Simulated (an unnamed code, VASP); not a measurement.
# Cross-check of AlCo between VASP and the unnamed code, part 2 of 2

Wanted: the spread between two codes on one cell, functional and k mesh. The structure shown is the end of the unnamed-code relaxation below.

VASP 6.6.1 and the unnamed code.

So far: The structure; the unnamed code: relaxation, PBEsol; VASP: single point, PBEsol, pair 1; Side by side.

## Step 6: VASP: single point, PBEsol, pair 2

Level of this step: PBEsol, no spin polarisation; plane waves and PAW (Al, Co) (VASP).

The same cell, functional, mesh and smearing now go to VASP, with its own data sets.

INCAR reads:

```
SYSTEM = AlCo
PREC = Accurate
ENCUT = 600
EDIFF = 1E-06
NELM = 120
ISMEAR = 1
SIGMA = 0.2
LREAL = .FALSE.
ALGO = Normal
GGA = PS
NBANDS = 12
LASPH = .TRUE.
LORBIT = 11
LWAVE = .FALSE.
LCHARG = .FALSE.
ISIF = 2
GGA_COMPAT = .FALSE.
KPAR = 2
```

POSCAR reads:

```
AlCo
1.0
    2.9350972858      0.0000000000      0.0000000000
    0.0000000000      2.9350972858      0.0000000000
    0.0000000000      0.0000000000      2.7475684518
Al Co
1 1
Direct
    0.0000000000      0.0000000000      0.0000000000
    0.5000000000      0.5000000000      0.5000000000
```

KPOINTS reads:

```
Automatic mesh
0
Gamma
16 16 16
0 0 0
```

Potentials, in the order of the species: Al and Co (PBE family, release 64).

On the command line:

```
mpirun -np 2 vasp_std
```

Numbers of over 12 decimals in the logs are rounded to 6 here.

What it wrote:

```text
[banner, memory and clock lines left out]
running    2 mpi-ranks, on    1 nodes
[...]
[... a notice as in an earlier step ...]

 LDA part: xc-table for (Slater+PW92), standard interpolation
 POSCAR, INCAR and KPOINTS ok, starting setup
[...]
entering main loop
       N       E                     dE             d eps       ncg     rms          rms(c)
DAV:   1     0.390285752466E+02    0.39029E+02   -0.58332E+03  9768   0.118E+03
DAV:   2    -0.131322446259E+02   -0.52161E+02   -0.48217E+02  9972   0.190E+02
DAV:   3    -0.148622285989E+02   -0.17300E+01   -0.17104E+01 11880   0.410E+01
DAV:   4    -0.148895876275E+02   -0.27359E-01   -0.27345E-01 11048   0.459E+00
[...]
DAV:  10    -0.130082764335E+02    0.56809E-03   -0.56583E-04 11132   0.187E-01    0.132E-01
DAV:  11    -0.130082554140E+02    0.21019E-04   -0.29589E-05 11900   0.505E-02    0.158E-02
DAV:  12    -0.130082545662E+02    0.84780E-06   -0.20621E-06  9904   0.134E-02
   1 F= -.13008255E+02 E0= -.13007535E+02  d E =-.215730E-02
```

OUTCAR, selected parts (step 6):

```text
  Total       -1.8313248     -1.8313248      0.0182677      0.0000000      0.0000000      0.0000000
  in kB     -123.9602475   -123.9602475      1.2365211      0.0000000      0.0000000      0.0000000
  external PRESSURE =     -82.2279913 kB  Pullay stress =       0.0000000 kB

 POSITION                                       TOTAL-FORCE (eV/Angst)
 -----------------------------------------------------------------------------------
      0.00000      0.00000      0.00000         0.000000      0.000000      0.000000
      1.46755      1.46755      1.37378         0.000000      0.000000      0.000000
 -----------------------------------------------------------------------------------
    total drift:                                0.000000     -0.000000     -0.000000

  FREE ENERGIE OF THE ION-ELECTRON SYSTEM (eV)
  ---------------------------------------------------
  free  energy   TOTEN  =       -13.0082545662 eV

  energy  without entropy=      -13.0060972645  energy(sigma->0) =      -13.00753547

[... 1 part as in an earlier step ...]

[... 2 further parts left out ...]
[key lines of the parts left out:]
E-fermi :  10.0821
```

The run ends at a pressure of -8.22 GPa.

## Step 7: Comparison

What differs besides the data sets and the points named for the pairs above, as far as they apply: the data sets hold 20 valence electrons in the unnamed code (on its PAW soft_1 files) and 12 in VASP. Total energies have different zeros and are not compared.

The two programs side by side:

```tsv
quantity	unnamed code	VASP	difference
pressure (GPa)	-8.33	-8.22	-0.11
```

## Step 8: unnamed code: relaxation, PBEsol

This run makes the geometry at which the two programs are then compared. The cell compared in this pair holds 22.83 Å³, against 23.67 Å³ for the pair before.

The structure compared here is the end of the unnamed-code relaxation.

input.yaml reads:

```yaml
crystal:
  lattice:
    - [2.8410236548, -0.0094073631, -0.0094073631]
    - [-0.0094073631, 2.8410236548, -0.0094073631]
    - [-0.0094073631, -0.0094073631, 2.8410236548]
  atoms:
    - { symbol: Al, position: [0.0, 0.0, 0.0] }
    - { symbol: Co, position: [0.5, 0.5, 0.5] }
  conventional_axes: [[1, -1, 0], [0, 1, -1], [1, 1, 1]]
kpoints:
  mp_grid: { grid: [16, 16, 16] }
hamiltonian:
  xc: pbesol
  pseudopotentials: { kind: paw, paw: { folder: soft_1 }, xc_functional: pbe }
scf:
  occupations: { method: methfessel_paxton, width: 0.2 }
output:
  forces: true
  stress: true
  eigenvalues: true
relax:
  adjacent_minimum: "off"
  f_tol: 0.001
  max_steps: 60
  cell: { stress_tol: 0.01, fix: [a, b, gamma] }
```

On the command line:

```
dft run input.yaml --threads 4 --pin off --max-ram 10240MiB --backend cpu --events-out ev --progress --plain --runs-dir out
```

What it wrote:

```text
[...]
Crystal: 2 atoms, lattice volume = 22.930 Å³
Basis set: ecut = 420 eV, 461 PW (Γ), exchange–correlation on 40×40×40 points (8 copies of the dense FFT grid, shifted against one another)
Bands: 14, of which v1, the nominal top of the filled ones, is band 10 counted from 1 (9 counted from 0)
Symmetry: 12 space group operations
[...]
k-points: 417 of 4096
[...]
k-point 416: bands = [... 6 lower, 10.6064, 14.3644, 14.3644, 16.8419, 16.8419, 17.0414, 18.8537, 19.9755]
--- Relaxed structure (4 steps of the walk, 4 accepted, 1 SCFs on fresh bases) ---
[...]
cell:  # Å, volume = 22.8286 Å³
    - [2.836851, -0.013580, -0.013580]
    - [-0.013580, 2.836851, -0.013580]
    - [-0.013580, -0.013580, 2.836851]
  atoms:
    - { symbol: Al, position: [0, 0, 0] }
    - { symbol: Co, position: [0.500000, 0.500000, 0.500000] }
[key lines of the parts left out:]
SCF converged after 6 iterations
Free energy (F): -5618.771809 eV
Fermi energy:    14.589413 eV
P = ⅓ Tr σ = -2.8492 GPa (-28.492 kbar)
```

The job ended after 7.8 s (4 threads of Arm Neoverse V2, shared host; peak memory 0.43 GiB).

## Step 9: VASP: single point, PBEsol, pair 3

The same cell, functional, mesh and smearing now go to VASP, with its own data sets.

INCAR is that of step 6.

POSCAR reads:

```
AlCo
1.0
    2.8368512652     -0.0135797527     -0.0135797527
   -0.0135797527      2.8368512652     -0.0135797527
   -0.0135797527     -0.0135797527      2.8368512652
Al Co
1 1
Direct
    0.0000000000      0.0000000000      0.0000000000
    0.5000000000      0.5000000000      0.5000000000
```

KPOINTS is that of step 6.

On the command line:

```
mpirun -np 2 vasp_std
```

What it wrote:

```text
[... set-up lines as in an earlier step ...]
 entering main loop
       N       E                     dE             d eps       ncg     rms          rms(c)
DAV:   1     0.389515753358E+02    0.38952E+02   -0.58217E+03 10116   0.119E+03
DAV:   2    -0.132002020892E+02   -0.52152E+02   -0.48044E+02 10264   0.190E+02
DAV:   3    -0.149592830585E+02   -0.17591E+01   -0.17396E+01 12132   0.413E+01
DAV:   4    -0.149867094357E+02   -0.27426E-01   -0.27418E-01 11252   0.460E+00
[...]
DAV:  10    -0.130744171978E+02    0.54701E-03   -0.48185E-04 11540   0.175E-01    0.140E-01
DAV:  11    -0.130743962830E+02    0.20915E-04   -0.22016E-05 12572   0.413E-02    0.118E-02
DAV:  12    -0.130743956213E+02    0.66170E-06   -0.18204E-06  8832   0.148E-02
   1 F= -.13074396E+02 E0= -.13074964E+02  d E =0.170603E-02
```

From OUTCAR (step 9):

```text
  Total       -0.3912678     -0.3912678     -0.3912678      0.2026022      0.2026022      0.2026022
  in kB      -27.4602777    -27.4602777    -27.4602777     14.2191947     14.2191947     14.2191947
  external PRESSURE =     -27.4602777 kB  Pullay stress =       0.0000000 kB

 POSITION                                       TOTAL-FORCE (eV/Angst)
 -----------------------------------------------------------------------------------
      0.00000      0.00000      0.00000        -0.000000     -0.000000     -0.000000
      1.40485      1.40485      1.40485         0.000000      0.000000      0.000000
 -----------------------------------------------------------------------------------
    total drift:                                0.000000     -0.000000     -0.000000

  FREE ENERGIE OF THE ION-ELECTRON SYSTEM (eV)
  ---------------------------------------------------
  free  energy   TOTEN  =       -13.0743956213 eV

  energy  without entropy=      -13.0761016488  energy(sigma->0) =      -13.07496430

[... 3 further parts left out ...]
[key lines of the parts left out:]
E-fermi :  10.6399
```

The run ends at a pressure of -2.75 GPa.

## Step 10: Differences

What differs besides the data sets and the points named for the pairs above, as far as they apply: the data sets hold 20 valence electrons in the unnamed code (on its PAW soft_1 files) and 12 in VASP. Total energies have different zeros and are not compared.

Compared:

```tsv
quantity	unnamed code	VASP	difference
pressure (GPa)	-2.85	-2.75	-0.10
```

## Step 11: What came out

```json
{"difference in pressure (single point, PBEsol, pair 1)": "-0.10 GPa", "difference in pressure (single point, PBEsol, pair 2)": "-0.11 GPa", "difference in pressure (single point, PBEsol, pair 3)": "-0.10 GPa"}
```

What this shows: The difference in pressure is -0.11 GPa (single point, PBEsol, pair 2), within the 1 GPa picked in this series as the mark of a large difference. The data sets hold unlike numbers of valence electrons (20 in the unnamed code and 12 in VASP), so part of the differences may come from the potentials. 13 further pairs of this series are not shown here. Such differences can come from data sets, numerical settings and the points named under the comparisons, not from the functional's error against experiment.

[Lines on the potential files, build, host, timing and source positions are cut from VASP's logs without a mark.]

[Logs are printed without paths, hosts, clocks, repeated set-up lines and the standing remarks that a program may print on its own settings, such as how far it seeks lower states.]

[Hosts, paths, dates, database ids (printed as entryN), source tags and the programs' standing remarks are cut or masked in the printed files.]

[VASP runs that did not converge can be left out without a line of their own.]
